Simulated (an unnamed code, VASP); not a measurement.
**TaNi3 in two plane-wave programs**

Aim: how closely do two programs agree when they are given the same cell, functional and k mesh?

Method: plane waves, with VASP 6.6.1 beside it; single point at PBEsol, DFT+U, in the unnamed code.

## (1) The starting structure

It takes space group Pmmn (No. 59, orthorhombic). Conventional cell: a = 4.250 Å, b = 5.114 Å, c = 4.542 Å, α = 90.00°, β = 90.00°, γ = 90.00°. Nearest to Ta lie 12 Ni at 2.55 to 2.63 Å. Nearest to Ni lie 8 Ni at 2.55 to 2.63 Å and 4 Ta at 2.61 to 2.63 Å. Ni has 4 Ta at 2.55 to 2.56 Å and 8 Ni at 2.61 to 2.63 Å nearest. Farther neighbours are not listed.

## (2) VASP: single point, PBEsol, DFT+U

A single point gives forces, pressure and levels at one fixed geometry, so differences don't come from the geometry; what else differs is listed under the comparison.

Lines of VASP's logs that name or quote its potential files are left out.

The input, INCAR:

```
SYSTEM = TaNi3
PREC = Normal
ENCUT = 350
EDIFF = 1E-06
NELM = 150
ISMEAR = 1
SIGMA = 0.1
LREAL = .FALSE.
ALGO = Normal
GGA = PS
NBANDS = 54
ISPIN = 2
MAGMOM = 0 0 1 1 -1 -1 -1 1
LDAU = .TRUE.
LDAUTYPE = 2
LDAUL = -1 2
LDAUU = 0 4
LDAUJ = 0 0
LDAUPRINT = 1
LASPH = .TRUE.
LMAXMIX = 4
LORBIT = 11
LWAVE = .FALSE.
LCHARG = .FALSE.
KPAR = 2
AMIX = 0.2
BMIX = 1E-04
AMIX_MAG = 0.8
BMIX_MAG = 1E-04
```

The input, POSCAR:

```
TaNi3
1.0
    4.2500000000      0.0000000000      0.0000000000
    0.0000000000      5.1140000000      0.0000000000
    0.0000000000      0.0000000000      4.5420000000
Ta Ni
2 6
Direct
    0.5000000000      0.5000000000      0.6550000000
    0.0000000000      0.0000000000      0.3450000000
    0.5000000000      0.2500000000      0.1550000000
    0.5000000000      0.7500000000      0.1550000000
    0.0000000000      0.7500000000      0.8450000000
    0.0000000000      0.2500000000      0.8450000000
    0.0000000000      0.5000000000      0.3450000000
    0.5000000000      0.0000000000      0.6550000000
```

The input, KPOINTS:

```
Automatic mesh
0
Gamma
4 4 4
0 0 0
```

The projector-augmented-wave data sets are Ta and Ni (PBE family, release 64).

On the command line:

```bash
$ mpirun -np 2 vasp_std
```

Numbers of over 12 decimals in the logs are rounded to 6 here.

What it wrote:

```text
[banner, memory and clock lines left out]
running    2 mpi-ranks, on    1 nodes
 distrk:  each k-point on    1 cores,    2 groups
 distr:  one band on    1 cores,    1 groups

 POSCAR found type information on POSCAR TaNi
 POSCAR found :  2 types and       8 ions
|                                                                             |
|               ----> ADVICE to this user running VASP <----                  |
|                                                                             |
|     You enforced a specific xc type in the INCAR file but a different       |
|     [... a line on the potential file left out ...]
|     I HOPE YOU KNOW WHAT YOU ARE DOING!                                     |
|                                                                             |

 LDA part: xc-table for (Slater+PW92), standard interpolation
 POSCAR, INCAR and KPOINTS ok, starting setup
 FFT: planning ... GRIDC
 FFT: planning ... GRID_SOFT
 FFT: planning ... GRID
 WAVECAR not read
 entering main loop
       N       E                     dE             d eps       ncg     rms          rms(c)
DAV:   1     0.437541713104E+03    0.43754E+03   -0.22782E+04  5832   0.128E+03
DAV:   2    -0.668931535991E+01   -0.44423E+03   -0.41527E+03  5838   0.298E+02
DAV:   3    -0.534062225170E+02   -0.46717E+02   -0.43546E+02  6530   0.116E+02
DAV:   4    -0.548228633605E+02   -0.14166E+01   -0.14036E+01  6486   0.215E+01
DAV:   5    -0.548472444213E+02   -0.24381E-01   -0.24375E-01  7350   0.222E+00    0.324E+01
DAV:   6    -0.515766834187E+02    0.32706E+01   -0.13553E+01  6444   0.434E+01    0.186E+01
DAV:   7    -0.502082469787E+02    0.13684E+01   -0.19267E+00  7350   0.229E+01    0.148E+01
DAV:   8    -0.499050534219E+02    0.30319E+00   -0.37856E+00  8716   0.316E+01    0.871E+00
DAV:   9    -0.495335101694E+02    0.37154E+00   -0.16750E+00  7184   0.234E+01    0.273E+00
DAV:  10    -0.495206556029E+02    0.12855E-01   -0.36211E-01  6930   0.645E+00    0.203E+00
DAV:  11    -0.495055076710E+02    0.15148E-01   -0.14601E-01  6856   0.469E+00    0.117E+00
DAV:  12    -0.494955599559E+02    0.99477E-02   -0.17804E-02  7288   0.130E+00    0.467E-01
DAV:  13    -0.494943880871E+02    0.11719E-02   -0.71194E-03  7368   0.517E-01    0.225E-01
DAV:  14    -0.494943512122E+02    0.36875E-04   -0.92895E-04  7096   0.267E-01    0.106E-01
DAV:  15    -0.494943608214E+02   -0.96092E-05   -0.27412E-04  6910   0.179E-01    0.529E-02
DAV:  16    -0.494943799076E+02   -0.19086E-04   -0.68605E-05  7952   0.778E-02    0.217E-02
DAV:  17    -0.494943904082E+02   -0.10501E-04   -0.30557E-05  6796   0.540E-02    0.153E-02
DAV:  18    -0.494943864949E+02    0.39133E-05   -0.64186E-06  6202   0.294E-02    0.575E-03
DAV:  19    -0.494943858085E+02    0.68648E-06   -0.15856E-06  3726   0.101E-02
   1 F= -.49494386E+02 E0= -.49494447E+02  d E =0.184169E-03  mag=     0.0000
```

OUTCAR, selected parts (step 2):

```text
ion  position               nearest neighbor table
   1  0.500  0.500  0.655-   7 2.55   7 2.55   8 2.56   8 2.56   3 2.61   4 2.61   3 2.61   4 2.61
                             5 2.63   5 2.63   6 2.63   6 2.63
   2  0.000  0.000  0.345-   8 2.55   8 2.55   7 2.56   7 2.56   5 2.61   6 2.61   5 2.61   6 2.61
                             3 2.63   3 2.63   4 2.63   4 2.63
   3  0.500  0.250  0.155-   6 2.55   6 2.55   4 2.56   4 2.56   1 2.61   8 2.61   1 2.61   8 2.61
                             7 2.63   2 2.63   2 2.63   7 2.63
   4  0.500  0.750  0.155-   5 2.55   5 2.55   3 2.56   3 2.56   1 2.61   8 2.61   1 2.61   8 2.61
                             7 2.63   2 2.63   2 2.63   7 2.63
   5  0.000  0.750  0.845-   4 2.55   4 2.55   6 2.56   6 2.56   2 2.61   7 2.61   2 2.61   7 2.61
                             1 2.63   1 2.63   8 2.63   8 2.63
   6  0.000  0.250  0.845-   3 2.55   3 2.55   5 2.56   5 2.56   2 2.61   7 2.61   2 2.61   7 2.61
                             1 2.63   1 2.63   8 2.63   8 2.63
   7  0.000  0.500  0.345-   1 2.55   1 2.55   2 2.56   2 2.56   5 2.61   6 2.61   5 2.61   6 2.61
                             3 2.63   4 2.63   3 2.63   4 2.63
   8  0.500  0.000  0.655-   2 2.55   2 2.55   1 2.56   1 2.56   3 2.61   4 2.61   3 2.61   4 2.61
                             5 2.63   6 2.63   5 2.63   6 2.63

  LATTYP: Found a simple orthorhombic cell.
 ALAT       =     4.2500000000
 B/A-ratio  =     1.0687058824
 C/A-ratio  =     1.2032941176

 Subroutine GETGRP returns: Found  8 space group operations
 (whereof  4 operations were pure point group operations)

The static configuration has the point symmetry C_2v.
 The point group associated with its full space group is D_2h.

 Found     27 irreducible k-points:

   k-points           NKPTS =     27   k-points in BZ     NKDIM =     27   number of bands    NBANDS=     54

   dimension x,y,z NGX =    20 NGY =   24 NGZ =   24
   dimension x,y,z NGXF=    40 NGYF=   48 NGZF=   48

   ENCUT  =  350.0 eV  25.72 Ry    5.07 a.u.   6.48  7.80  6.93*2*pi/ulx,y,z

   NELECT =      70.0000    total number of electrons

 k-points in reciprocal lattice and weights: Automatic mesh
   0.00000000  0.00000000  0.00000000       0.016
   0.25000000  0.00000000  0.00000000       0.031
   0.50000000  0.00000000  0.00000000       0.016
   0.00000000  0.25000000  0.00000000       0.031
   0.25000000  0.25000000  0.00000000       0.062
   0.50000000  0.25000000  0.00000000       0.031
   0.00000000  0.50000000  0.00000000       0.016
   0.25000000  0.50000000  0.00000000       0.031
   0.50000000  0.50000000  0.00000000       0.016
[...]
0.25000000  0.50000000  0.50000000       0.031
   0.50000000  0.50000000  0.50000000       0.016

atom =   3  type =  2  l = 2

 onsite density matrix

spin component  1

  0.8820  0.0000  0.0000 -0.0093 -0.0000
  0.0000  0.8718  0.0044 -0.0000 -0.0082
  0.0000  0.0044  0.8536 -0.0000 -0.0164
 -0.0093 -0.0000 -0.0000  0.8479  0.0000
 -0.0000 -0.0082 -0.0164  0.0000  0.8252

spin component  2

 occupancies and eigenvectors

  o =  0.8171  v =  0.0000 -0.1039 -0.3972 -0.0000 -0.9118  0.0000  0.0000  0.0000  0.0000  0.0000      0.0000  0.0000  0.0000  0.0000  0.0000  0.0000  0.0000  0.0000  0.0000  0.0000
  o =  0.8171  v =  0.0000  0.0000  0.0000  0.0000  0.0000  0.0000  0.1039  0.3971  0.0000  0.9119      0.0000  0.0000  0.0000  0.0000  0.0000  0.0000  0.0000  0.0000  0.0000  0.0000
  o =  0.8455  v = -0.2467  0.0000  0.0000 -0.9691 -0.0000  0.0000  0.0000  0.0000  0.0000  0.0000      0.0000  0.0000  0.0000  0.0000  0.0000  0.0000  0.0000  0.0000  0.0000  0.0000
  o =  0.8455  v =  0.0000  0.0000  0.0000  0.0000  0.0000 -0.2466 -0.0000  0.0000 -0.9691 -0.0000      0.0000  0.0000  0.0000  0.0000  0.0000  0.0000  0.0000  0.0000  0.0000  0.0000
  o =  0.8575  v =  0.0000 -0.4408  0.8402  0.0000 -0.3158  0.0000  0.0000  0.0000  0.0000  0.0000      0.0000  0.0000  0.0000  0.0000  0.0000  0.0000  0.0000  0.0000  0.0000  0.0000
[...]
o =  0.8500  v =  0.0000  1.0000  0.0000  0.0000  0.0000  0.0000  0.0000  0.0000  0.0000  0.0000      0.0000  0.0000  0.0000  0.0000  0.0000  0.0000  0.0000  0.0000  0.0000  0.0000
  o =  0.8629  v =  0.0000  0.0000 -0.1647  0.0000 -0.9863  0.0000  0.0000  0.0000  0.0000  0.0000      0.0000  0.0000  0.0000  0.0000  0.0000  0.0000  0.0000  0.0000  0.0000  0.0000
  o =  0.8629  v =  0.0000  0.0000  0.0000  0.0000  0.0000  0.0000  0.0000 -0.1644  0.0000 -0.9864      0.0000  0.0000  0.0000  0.0000  0.0000  0.0000  0.0000  0.0000  0.0000  0.0000
  o =  0.8705  v =  0.0000  0.0000  0.0000  0.0000  0.0000  0.0000  0.0000  0.0000  1.0000  0.0000      0.0000  0.0000  0.0000  0.0000  0.0000  0.0000  0.0000  0.0000  0.0000  0.0000
  o =  0.8705  v =  0.0000  0.0000  0.0000  1.0000  0.0000  0.0000  0.0000  0.0000  0.0000  0.0000      0.0000  0.0000  0.0000  0.0000  0.0000  0.0000  0.0000  0.0000  0.0000  0.0000
  o =  0.8757  v =  0.0000  0.0000  0.0000  0.0000  0.0000  0.0000  0.0000 -0.9864  0.0000  0.1644      0.0000  0.0000  0.0000  0.0000  0.0000  0.0000  0.0000  0.0000  0.0000  0.0000
  o =  0.8757  v =  0.0000  0.0000 -0.9863  0.0000  0.1647  0.0000  0.0000  0.0000  0.0000  0.0000      0.0000  0.0000  0.0000  0.0000  0.0000  0.0000  0.0000  0.0000  0.0000  0.0000

 average (electrostatic) potential at core
       1 -33.5953       2 -33.5953       3 -81.8629       4 -81.8629       5 -81.8629
       6 -81.8629       7 -81.9257       8 -81.9257

 E-fermi :   8.0379

 spin component 1
 k-point     1 :       0.0000    0.0000    0.0000
  band No.  band energies     occupation
    ...
     30       6.7325      1.00000
     31       6.8995      1.00000
     32       7.1082      1.00000
     33       7.4392      1.00000
     34       7.9417      1.02074
     35       8.4474     -0.00000
     36       9.0409     -0.00000
     37       9.1808     -0.00000
     38       9.5336     -0.00000
     39       9.6247     -0.00000
    ...

 k-point     2 :       0.2500    0.0000    0.0000
  band No.  band energies     occupation
    ...
     30       6.7214      1.00000
     31       6.7685      1.00000
     32       6.9629      1.00000
     33       7.4458      1.00000
     34       7.7674      1.00044
     35       8.3151     -0.00031
     36       8.9246     -0.00000
     37       8.9272     -0.00000
     38       9.3870     -0.00000
     39       9.4447     -0.00000
    ...

 k-point     3 :       0.5000    0.0000    0.0000
  band No.  band energies     occupation
    ...
     30       6.6059      1.00000
     31       7.1902      1.00000
     32       7.1902      1.00000
     33       7.7767      1.00069
     34       7.7767      1.00069
     35       8.8247     -0.00000
     36       8.8247     -0.00000
     37       8.8270     -0.00000
     38       8.8270     -0.00000
     39       9.4068     -0.00000
    ...

 k-point     4 :       0.0000    0.2500    0.0000
  band No.  band energies     occupation
    ...
     30       6.6638      1.00000
     31       6.6659      1.00000
     32       6.7277      1.00000
     33       7.1967      1.00000
     34       7.5834      1.00000
     35       8.3471     -0.00006
     36       8.6712     -0.00000
     37       8.8568     -0.00000
     38       9.5775     -0.00000
     39       9.8581     -0.00000
    ...

 k-point     5 :       0.2500    0.2500    0.0000
  band No.  band energies     occupation
    ...
     31       6.7990      1.00000
     32       7.1263      1.00000
     33       7.2341      1.00000
     34       7.3855      1.00000
     35       7.7667      1.00043
     36       8.2162     -0.01507
     37       8.9251     -0.00000
     38       9.2789     -0.00000
     39       9.6491     -0.00000
     40       9.8153     -0.00000
    ...

 k-point     6 :       0.5000    0.2500    0.0000
  band No.  band energies     occupation
    ...
     30       6.5839      1.00000
     31       7.1270      1.00000
     32       7.1270      1.00000
     33       7.2953      1.00000
     34       7.2953      1.00000
     35       8.1121      0.02635
     36       8.1121      0.02631
     37       8.8197     -0.00000
     38       8.8197     -0.00000
     39       9.6321     -0.00000
    ...

  Total      -10.3961793    -11.6075688    -10.3588443      0.0000000      0.0000000      0.0000000
  in kB     -168.7281559   -188.3887931   -168.1222150      0.0000000      0.0000000      0.0000000
  external PRESSURE =    -175.0797214 kB  Pullay stress =       0.0000000 kB

  energy-cutoff  :      350.00
  volume of cell :       98.72
      direct lattice vectors                 reciprocal lattice vectors
     4.250000000  0.000000000  0.000000000     0.235294118  0.000000000  0.000000000
     0.000000000  5.114000000  0.000000000     0.000000000  0.195541650  0.000000000
     0.000000000  0.000000000  4.542000000     0.000000000  0.000000000  0.220167327

 POSITION                                       TOTAL-FORCE (eV/Angst)
 -----------------------------------------------------------------------------------
      2.12500      2.55700      2.97501         0.000000      0.000000     -0.228870
      0.00000      0.00000      1.56699         0.000000      0.000000      0.228870
      2.12500      1.27850      0.70401         0.000000      0.062960      0.078459
      2.12500      3.83550      0.70401         0.000000     -0.062960      0.078459
      0.00000      3.83550      3.83799        -0.000000      0.062960     -0.078459
      0.00000      1.27850      3.83799        -0.000000     -0.062960     -0.078459
      0.00000      2.55700      1.56699         0.000000      0.000000     -0.509475
      2.12500      0.00000      2.97501         0.000000      0.000000      0.509475
 -----------------------------------------------------------------------------------
    total drift:                               -0.000000      0.000000     -0.000000

  FREE ENERGIE OF THE ION-ELECTRON SYSTEM (eV)
  ---------------------------------------------------
  free  energy   TOTEN  =       -49.4943858085 eV

  energy  without entropy=      -49.4945699778  energy(sigma->0) =      -49.49444720

 total charge
# of ion       s       p       d       tot
------------------------------------------
    1        0.697   0.766   3.161   4.624
    2        0.697   0.766   3.161   4.624
    3        0.509   0.476   8.531   9.516
    4        0.509   0.476   8.531   9.516
    5        0.509   0.476   8.531   9.516
    6        0.509   0.476   8.531   9.516
    7        0.525   0.470   8.566   9.561
    8        0.525   0.470   8.566   9.561
--------------------------------------------------
tot          4.478   4.378  57.576  66.432

 magnetization (x)
# of ion       s       p       d       tot
------------------------------------------
    1        0.000   0.000   0.000   0.000
    2       -0.000  -0.000  -0.000  -0.000
    3       -0.000  -0.000  -0.000  -0.000
    4       -0.000  -0.000  -0.000  -0.000
    5        0.000   0.000   0.000   0.000
    6        0.000   0.000   0.000   0.000
    7       -0.000   0.000   0.000   0.000
    8        0.000  -0.000  -0.000  -0.000
--------------------------------------------------
tot          0.000   0.000   0.000   0.000

[... 1 further part left out ...]
```

The moments of VASP's start collapse, so its state is non-magnetic. A U on the itinerant d states of such a compound is hard to justify; it moves the bands at the Fermi level. The data set Ta keeps the semicore shell frozen, which is cheaper and a little less accurate.

(Part 1 of 2 ends here.)

[Lines on the potential files, build, host, timing and source positions are cut from VASP's logs without a mark.]

[Logs are printed without paths, hosts, clocks, repeated set-up lines and the standing remarks that a program may print on its own settings, such as how far it seeks lower states.]

[Hosts, paths, dates, database ids (printed as entryN), source tags and the programs' standing remarks are cut or masked in the printed files.]
